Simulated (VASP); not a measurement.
Cu3Pd, 4 atoms in the cell. It takes space group Pm-3m (No. 221, cubic). The conventional cell has a = 3.719 Å, b = 3.719 Å, c = 3.719 Å, α = 90.00°, β = 90.00°, γ = 90.00°. Cu (site symmetry 4/mmm) is surrounded by 8 Cu at 2.63 Å and 4 Pd at 2.63 Å. Pd (site symmetry m-3m) is surrounded by 12 Cu at 2.63 Å.  The cell isn't the ideal one: cell and atoms relaxed tightly for response.

```yaml
Program: VASP 6.6.1
Task: relaxation of cell and atoms
Functional: PBE
Potentials_or_basis: VASP PAW PBE potentials, release 64 (Cu, Pd)
Cutoff: 600 eV
k_mesh: 12 × 12 × 12
Occupations: fermi-dirac, width 0.15 eV
Spin: no spin polarisation
Dipole_correction: no
Further_INCAR_settings: ALGO = Fast; EDIFF = 1e-06; IBRION = 2; EDIFFG = -0.001; NSW = 80; ISIF = 3
```

Potentials or basis: VASP PAW PBE potentials, release 64 (Cu, Pd).

The run is started by

```sh
$ cat potpaw_PBE.64/Cu/POTCAR potpaw_PBE.64/Pd/POTCAR > POTCAR
$ mpirun -np 1 vasp_std > vasp.out
```

Hardware: 1 thread of Intel(R) Xeon(R) Platinum 8488C (Sapphire Rapids), on a shared host.

Q: How long does it take, and how much memory?

A: Run time: 7.8 min on 1 thread of Intel(R) Xeon(R) Platinum 8488C (Sapphire Rapids), on a shared host, peak memory 0.26 GiB. Counts: scf iterations 47, k points 84, ion steps 5.
